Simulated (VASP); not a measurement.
# Mg3P2O8 (P2_1/c) in VASP: electric field gradients with r2SCAN

Aim: the electric field gradients of Mg3P2O8 with r2SCAN.

Everything below comes from runs of VASP 6.6.1. Logs are shortened: lines on timing, memory, paths and dates and some standing lists are left out, and cuts for length are marked.

## 1. The cell of the first run

Symmetry: P2_1/c, No. 14, monoclinic system. Conventional cell: a = 5.890 Å, b = 4.726 Å, c = 10.195 Å, α = 90.00°, β = 90.80°, γ = 90.00°. Within 2.8 Å of Mg (site symmetry 1) lie 6 O at 2.00 to 2.26 Å and 1 P at 2.77 Å. Mg (site symmetry -1) has 6 O at 2.09 to 2.11 Å and 2 P at 2.67 Å within 2.8 Å. P (site symmetry 1) has 4 O at 1.52 to 1.58 Å within 2.0 Å. O (site symmetry 1) has 1 P at 1.52 Å within 2.0 Å. Within 2.2 Å of O (site symmetry 1) lie 1 P at 1.53 Å and 2 Mg at 2.05 to 2.11 Å. O (site symmetry 1) has 1 P at 1.58 Å and 3 Mg at 2.09 to 2.26 Å within 2.3 Å. O (site symmetry 1) has 1 P at 1.53 Å and 2 Mg at 2.00 to 2.11 Å within 2.2 Å.

## 2. Electric field gradients, r2SCAN

POSCAR reads:

```
Mg3P2O8
1.0
    5.8896854478      0.0000000000      0.0000000000
    0.0000000000      4.7259914400      0.0000000000
   -0.1429011911      0.0000000000     10.1937541721
Mg P O
6 4 16
Direct
    0.2375788600      0.0125054100      0.2777384500
    0.7624211400      0.5125054100      0.2222615500
    0.2375788600      0.4874945900      0.7777384500
    0.5000000000      0.5000000000      0.5000000000
    0.7624211400      0.9874945900      0.7222615500
    0.5000000000      0.0000000000      0.0000000000
    0.7440827200      0.4246894000      0.9030214500
    0.2559172800      0.9246894000      0.5969785500
    0.2559172800      0.5753106000      0.0969785500
    0.7440827200      0.0753106000      0.4030214500
    0.2750442900      0.2456228700      0.6041638200
    0.7448162100      0.1873076100      0.5442674000
    0.7249557100      0.7543771300      0.3958361800
    0.4679760600      0.7296847000      0.1611716600
    0.9408113800      0.3091459700      0.8229613900
    0.9408113800      0.1908540300      0.3229613900
    0.0591886200      0.8091459700      0.6770386100
    0.2551837900      0.8126923900      0.4557326000
    0.2551837900      0.6873076100      0.9557326000
    0.0591886200      0.6908540300      0.1770386100
    0.4679760600      0.7703153000      0.6611716600
    0.7249557100      0.7456228700      0.8958361800
    0.5320239400      0.2296847000      0.3388283400
    0.5320239400      0.2703153000      0.8388283400
    0.2750442900      0.2543771300      0.1041638200
    0.7448162100      0.3126923900      0.0442674000
```

INCAR.step1 reads:

```
PREC = Accurate ; ENCUT = 520
ISMEAR = -1 ; SIGMA = 0.02
LREAL = Auto ; LASPH = T
NELM = 100 ; NBANDS = 83
GGA = PE ; ALGO = Normal
EDIFF = 1E-4 ; LWAVE = T
LCHARG = F
```

INCAR.step2 reads:

```
PREC = Accurate ; ENCUT = 520
EDIFF = 1E-8 ; ISMEAR = -1
SIGMA = 0.02 ; LREAL = Auto
LASPH = T ; NELM = 100
ALGO = Normal ; ISIF = 2
LWAVE = F ; LCHARG = F
METAGGA = R2SCAN ; LMIXTAU = T
LEFG = T ; NBANDS = 83
ISTART = 1
```

KPOINTS reads:

```
regular mesh
0
Gamma
  4 5 3
```

Potentials or basis: VASP PAW PBE potentials, release 64 (Mg, P, O).

Started as:

```console
cat potpaw_PBE.64/Mg/POTCAR potpaw_PBE.64/P/POTCAR potpaw_PBE.64/O/POTCAR > POTCAR
cp INCAR.step1 INCAR
mpirun -np 1 vasp_std > vasp.out
cp INCAR.step2 INCAR
mpirun -np 1 vasp_std > vasp.out
```

OUTCAR:

```text
PREC = Accurate
   ENCUT = 520
   EDIFF = 1E-8
   ISMEAR = -1
   LREAL = Auto
   LASPH = T
   NELM = 100
   ISIF = 2
   METAGGA = R2SCAN
   ISTART = 1

 ion  position               nearest neighbor table
   1  0.238  0.013  0.278-  16 2.00  18 2.05  23 2.10  20 2.11  25 2.12  14 2.26   9 2.77  10 3.20
                             9 3.24  10 3.24   6 3.25   8 3.28   4 3.57   4 3.65
   2  0.762  0.513  0.222-  20 2.00  26 2.05  14 2.10  16 2.11  13 2.12  23 2.26  10 2.77   9 3.20
                            10 3.24   9 3.24   4 3.25   7 3.28   6 3.57   6 3.65
   3  0.238  0.487  0.778-  15 2.00  19 2.05  24 2.10  17 2.11  11 2.12  21 2.26   8 2.77   7 3.20
                             8 3.24   7 3.24   4 3.25   9 3.28   6 3.57   6 3.65
   4  0.500  0.500  0.500-  11 2.09  13 2.09  21 2.09  23 2.09  12 2.11  18 2.11   8 2.67  10 2.67
                            10 3.24   8 3.24   3 3.25   2 3.25   5 3.57   1 3.57   5 3.65   1 3.65
   5  0.762  0.987  0.722-  17 2.00  12 2.05  21 2.10  15 2.11  22 2.12  24 2.26   7 2.77   8 3.20
                             7 3.24   8 3.24   6 3.25  10 3.28   4 3.57   4 3.65
   6  0.500  0.000  0.000-  22 2.09  25 2.09  24 2.09  14 2.09  19 2.11  26 2.11   7 2.67   9 2.67
                             9 3.24   7 3.24   5 3.25   1 3.25   2 3.57   3 3.57   3 3.65   2 3.65
   7  0.744  0.425  0.903-  22 1.52  15 1.53  26 1.53  24 1.58   6 2.67   5 2.77   3 3.20   6 3.24
                             5 3.24   3 3.24   2 3.28
   8  0.256  0.925  0.597-  11 1.52  17 1.53  18 1.53  21 1.58   4 2.67   3 2.77   5 3.20   4 3.24
                             3 3.24   5 3.24   1 3.28
   9  0.256  0.575  0.097-  25 1.52  20 1.53  19 1.53  14 1.58   6 2.67   1 2.77   2 3.20   6 3.24
                             1 3.24   2 3.24   3 3.28
  10  0.744  0.075  0.403-  13 1.52  16 1.53  12 1.53  23 1.58   4 2.67   2 2.77   1 3.20   4 3.24
                             2 3.24   1 3.24   5 3.28
  11  0.275  0.246  0.604-   8 1.52   4 2.09   3 2.12
  12  0.745  0.187  0.544-  10 1.53   5 2.05   4 2.11
  13  0.725  0.754  0.396-  10 1.52   4 2.09   2 2.12
  14  0.468  0.730  0.161-   9 1.58   6 2.09   2 2.10   1 2.26
  15  0.941  0.309  0.823-   7 1.53   3 2.00   5 2.11
  16  0.941  0.191  0.323-  10 1.53   1 2.00   2 2.11
  17  0.059  0.809  0.677-   8 1.53   5 2.00   3 2.11
  18  0.255  0.813  0.456-   8 1.53   1 2.05   4 2.11
  19  0.255  0.687  0.956-   9 1.53   3 2.05   6 2.11
  20  0.059  0.691  0.177-   9 1.53   2 2.00   1 2.11
  21  0.468  0.770  0.661-   8 1.58   4 2.09   5 2.10   3 2.26
  22  0.725  0.746  0.896-   7 1.52   6 2.09   5 2.12
  23  0.532  0.230  0.339-  10 1.58   4 2.09   1 2.10   2 2.26
  24  0.532  0.270  0.839-   7 1.58   6 2.09   3 2.10   5 2.26
  25  0.275  0.254  0.104-   9 1.52   6 2.09   1 2.12
  26  0.745  0.313  0.044-   7 1.53   2 2.05   6 2.11

  LATTYP: Found a simple monoclinic cell.
 ALAT       =     5.8896854478
 B/A-ratio  =     0.8024183094
 C/A-ratio  =     1.7309508027
 COS(beta)  =    -0.0140171275

  Lattice vectors:

 A1 = (   5.8896854478,   0.0000000000,   0.0000000000)
 A2 = (   0.0000000000,   4.7259914400,   0.0000000000)
 A3 = (  -0.1429011911,   0.0000000000,  10.1937541721)

Analysis of symmetry for initial positions (statically):
=====================================================================
 Subroutine PRICEL returns:
 Original cell was already a primitive cell.

 Routine SETGRP: Setting up the symmetry group for a
 simple monoclinic supercell.

 Subroutine GETGRP returns: Found  4 space group operations
 (whereof  2 operations were pure point group operations)
 out of a pool of  4 trial point group operations.

The static configuration has the point symmetry S_2 .
 The point group associated with its full space group is C_2h.

Analysis of symmetry for dynamics (positions and initial velocities):
=====================================================================
 Subroutine PRICEL returns:
 Original cell was already a primitive cell.

 Routine SETGRP: Setting up the symmetry group for a
 simple monoclinic supercell.

 Subroutine GETGRP returns: Found  4 space group operations
 (whereof  2 operations were pure point group operations)
 out of a pool of  4 trial point group operations.

The dynamic configuration has the point symmetry S_2 .
 The point group associated with its full space group is C_2h.

 Subroutine INISYM returns: Found  4 space group operations
 (whereof  2 operations are pure point group operations),
 and found     1 'primitive' translations

----------------------------------------------------------------------------------------

                                     Primitive cell

  volume of cell :     283.7391

  direct lattice vectors                    reciprocal lattice vectors
[... 132 lines left out ...]
   LREAL  =      T    real-space projection
   EDIFFG = 0.1E-06   stopping-criterion for IOM
   NSW    =      0    number of steps for IOM
   IBRION =     -1    ionic relax: 0-MD 1-quasi-New 2-CG
   NFREE  =      0    steps in history (QN), initial steepest desc. (CG)
   ISIF   =      2    stress and relaxation
   ISYM   =      2    0-nonsym 1-usesym 2-fastsym
   POTIM  = 0.5000    time-step for ionic-motion
   TEBEG  =    0.0;   TEEND  =   0.0 temperature during run
   PSTRESS=    0.0 pullay stress
   NELECT =     128.0000    total number of electrons
   NUPDOWN=      -1.0000    fix difference up-down
   EMIN   =  10.00;   EMAX   =-10.00  energy-range for DOS
   EFERMI =   0.00;   METHOD = LEGACY
   ISMEAR =    -1;   SIGMA  =   0.02  broadening in eV -4-tet -1-fermi 0-gaus
   EFERMI_NEDOS =   21; number of points for ismear=-14 and -15
   IALGO  =     38    algorithm
   IMIX   =      4    mixing-type and parameters
     AMIX     =   0.40;   BMIX     =  1.00
     AMIX_MAG =   1.60;   BMIX_MAG =  1.00
  volume/ion in A,a.u.               =      10.91        73.64
  Fermi-wavevector in a.u.,A,eV,Ry     =   1.255563  2.372670 21.448739  1.576438
  Thomas-Fermi vector in A             =   2.389313
   LORBIT       =      0    0 simple, 1 ext, 2 COOP (PROOUT), +10 PAW based schemes
   METAGGA = R2SCAN    functional components
   LHFCALC =     F    Hartree Fock is set to
   AEXX    =    0.0000 exact exchange contribution
   IVDW    =     0    specifies the selected vdW correction
   LEPSILON=     F    determine dielectric tensor
   LRPA    =     F    only Hartree local field effects (RPA)
 non-spin polarized calculation
  energy-cutoff  :      520.00
  volume of cell :      283.74
 maximum number of plane-waves:      7664
 NGX is ok and might be reduce to    48
   NGX = 21   NGY = 17   NGZ = 37

 number of electron     128.0000017 magnetization

 Free energy of the ion-electron system (eV)
  ---------------------------------------------------
  ext. energy  EPLUGINS =         0.00000000
  ---------------------------------------------------
  free energy    TOTEN  =      -231.47970892 eV

  energy without entropy =     -231.47970892  energy(sigma->0) =     -231.47970892

 E-fermi :   2.0566     XC(G=0): -10.5655

 val. band max:        1.5807078211   @ k =   0.0000   0.0000   0.0000
 cond. band min:       7.7646375798   @ k =   0.0000   0.0000   0.0000
 fundamental gap:      6.1839297587
 Fermi energy:         2.0565608523

 k-point     1 :       0.0000    0.0000    0.0000
  band No.  band energies     occupation
      1     -19.9922      2.00000
      2     -19.7995      2.00000
      3     -19.6534      2.00000
      4     -19.5096      2.00000
      5     -17.2294      2.00000
      6     -17.2270      2.00000
[... 1648 lines left out ...]
     75      12.0732      0.00000
     76      12.3498      0.00000
 [bands above 76 left out]

------------------------ aborting loop because EDIFF is reached ----------------------------------------

  FORCE on cell =-STRESS in cart. coord.  units (eV):
  Direction    XX          YY          ZZ          XY          YZ          ZX
  --------------------------------------------------------------------------------------
  -------------------------------------------------------------------------------------
  Total       -0.4400038     -0.3819482     -0.6689675      0.0000000      0.0000000      0.2960226
  in kB       -2.4845505     -2.1567304     -3.7774297      0.0000000      0.0000000      1.6715383
  external PRESSURE =      -2.8062369 kB  Pullay stress =       0.0000000 kB

 VOLUME and BASIS-vectors are now :
 -----------------------------------------------------------------------------
  energy-cutoff  :      520.00
  volume of cell :      283.74
      direct lattice vectors                 reciprocal lattice vectors
     5.889685448  0.000000000  0.000000000     0.169788354  0.000000000  0.002380179
     0.000000000  4.725991440  0.000000000     0.000000000  0.211595813  0.000000000
    -0.142901191  0.000000000 10.193754172     0.000000000  0.000000000  0.098099285

 POSITION                                       TOTAL-FORCE (eV/Angst)
 -----------------------------------------------------------------------------------
      1.35958      0.05910      2.83120         0.020629     -0.003519     -0.050337
      4.45866      2.42210      2.26568        -0.020629     -0.003519      0.050337
      1.28813      2.30390      7.92807         0.020629      0.003519     -0.050337
      2.87339      2.36300      5.09688         0.000000      0.000000      0.000000
      4.38721      4.66689      7.36256        -0.020629      0.003519      0.050337
      2.94484      0.00000      0.00000         0.000000      0.000000      0.000000
[... 18 lines left out ...]
      1.60504      1.20218      1.06182         0.026679     -0.062175      0.016821
      4.38041      1.47778      0.45125        -0.032090     -0.022211      0.054004
 -----------------------------------------------------------------------------------
    total drift:                               -0.000000      0.000000     -0.000000

  FREE ENERGIE OF THE ION-ELECTRON SYSTEM (eV)
  ---------------------------------------------------
  free  energy   TOTEN  =      -231.4797089177 eV

  energy  without entropy=     -231.4797089177  energy(sigma->0) =     -231.47970892

 Electric field gradients (V/A^2)
---------------------------------------------------------------------
 ion       V_xx      V_yy      V_zz      V_xy      V_xz      V_yz
---------------------------------------------------------------------
   1      -5.062     7.122    -2.060    -1.368     0.350     2.132
   2      -5.062     7.122    -2.060     1.368     0.350    -2.132
   3      -5.062     7.122    -2.060     1.368     0.350    -2.132
   4       5.024    -6.951     1.926     4.759     7.992    -1.670
   5      -5.062     7.122    -2.060    -1.368     0.350     2.132
   6       5.024    -6.951     1.926    -4.759     7.992     1.670
[... 18 lines left out ...]
  25     -52.071    85.413   -33.342   -15.802    -8.015    -8.262
  26     -52.282   -16.660    68.941    16.744    -7.212   -41.951
---------------------------------------------------------------------

 Electric field gradients after diagonalization (V/A^2)
 (convention: |V_zz| > |V_xx| > |V_yy|)
----------------------------------------------------------------------
 ion       V_xx      V_yy      V_zz     asymmetry (V_yy - V_xx)/ V_zz
----------------------------------------------------------------------
   1      -5.330    -2.388     7.717       0.381
   2      -5.330    -2.388     7.717       0.381
   3      -5.330    -2.388     7.717       0.381
   4     -10.469    -1.529    11.998       0.745
   5      -5.330    -2.388     7.717       0.381
   6     -10.469    -1.529    11.998       0.745
[... 18 lines left out ...]
  25     -57.229   -30.420    87.649       0.306
  26     -59.732   -27.563    87.296       0.369
----------------------------------------------------------------------

           NMR quadrupolar parameters

 Cq : quadrupolar parameter    Cq=e*Q*V_zz/h
 eta: asymmetry parameters     (V_yy - V_xx)/ V_zz
 Q  : nuclear electric quadrupole moment in mb (millibarn)
----------------------------------------------------------------------
 ion       Cq(MHz)       eta       Q (mb)
----------------------------------------------------------------------
   1       0.019       0.381       1.000
   2       0.019       0.381       1.000
   3       0.019       0.381       1.000
   4       0.029       0.745       1.000
   5       0.019       0.381       1.000
   6       0.029       0.745       1.000
[... 18 lines left out ...]
  25       0.212       0.306       1.000
  26       0.211       0.369       1.000
----------------------------------------------------------------------
```

It took 38 min on 1 thread of Intel Xeon Platinum 8259CL at 2.50GHz (Skylake/Cascade Lake), shared host; peak memory 0.58 GiB.

Results:

| Property | Result |
| --- | --- |
| Free energy | -231.4797 eV |
| Pressure | -0.3 GPa |
| Largest force | 0.072 eV/Å |
| Band gap on the k mesh | 6.18 eV |
| Largest electric field gradient by atom | Mg +7.7, +12.0 (each value once); P +29.8; O +87.6, +87.3, +82.1, +84.2 (each value once) V/Å² |

Forces in eV/Å, atoms in the order of the input:
```
Mg   0.021 -0.004 -0.050
Mg  -0.021 -0.004  0.050
Mg   0.021  0.004 -0.050
Mg   0.000  0.000  0.000
Mg  -0.021  0.004  0.050
Mg   0.000  0.000  0.000
P    0.010  0.013 -0.003
P   -0.010  0.013  0.003
P   -0.010 -0.013  0.003
P    0.010 -0.013 -0.003
O    0.027  0.062  0.017
O   -0.032  0.022  0.054
O   -0.027 -0.062 -0.017
O    0.048  0.044  0.031
O    0.058 -0.014 -0.036
O    0.058  0.014 -0.036
O   -0.058 -0.014  0.036
O    0.032 -0.022 -0.054
O    0.032  0.022 -0.054
O   -0.058  0.014  0.036
O    0.048 -0.044  0.031
O   -0.027  0.062 -0.017
O   -0.048  0.044 -0.031
O   -0.048 -0.044 -0.031
O    0.027 -0.062  0.017
O   -0.032 -0.022  0.054
```

Electric field gradients, principal values (V/Å²):
| atom | least | middle | greatest (by size) |
| --- | --- | --- | --- |
| 1 Mg | -2.388 | -5.330 | 7.717 |
| 2 Mg | -2.388 | -5.330 | 7.717 |
| 3 Mg | -2.388 | -5.330 | 7.717 |
| 4 Mg | -1.529 | -10.469 | 11.998 |
| 5 Mg | -2.388 | -5.330 | 7.717 |
| 6 Mg | -1.529 | -10.469 | 11.998 |
| 7 P | -13.175 | -16.590 | 29.765 |
| 8 P | -13.175 | -16.590 | 29.765 |
| 9 P | -13.175 | -16.590 | 29.765 |
| 10 P | -13.175 | -16.590 | 29.765 |
| 11 O | -30.420 | -57.229 | 87.649 |
| 12 O | -27.563 | -59.732 | 87.296 |
| 13 O | -30.420 | -57.229 | 87.649 |
| 14 O | -34.966 | -47.106 | 82.072 |
| 15 O | -29.156 | -55.047 | 84.203 |
| 16 O | -29.156 | -55.047 | 84.203 |
| 17 O | -29.156 | -55.047 | 84.203 |
| 18 O | -27.563 | -59.732 | 87.296 |
| 19 O | -27.563 | -59.732 | 87.296 |
| 20 O | -29.156 | -55.047 | 84.203 |
| 21 O | -34.966 | -47.106 | 82.072 |
| 22 O | -30.420 | -57.229 | 87.649 |
| 23 O | -34.966 | -47.106 | 82.072 |
| 24 O | -34.966 | -47.106 | 82.072 |
| 25 O | -30.420 | -57.229 | 87.649 |
| 26 O | -27.563 | -59.732 | 87.296 |

Caveat: without QUAD_EFG the Cq values of the log hold for a quadrupole moment of 1 mb, not for the nuclei; the PAW data sets were made with another functional, which shifts forces and pressure a little.
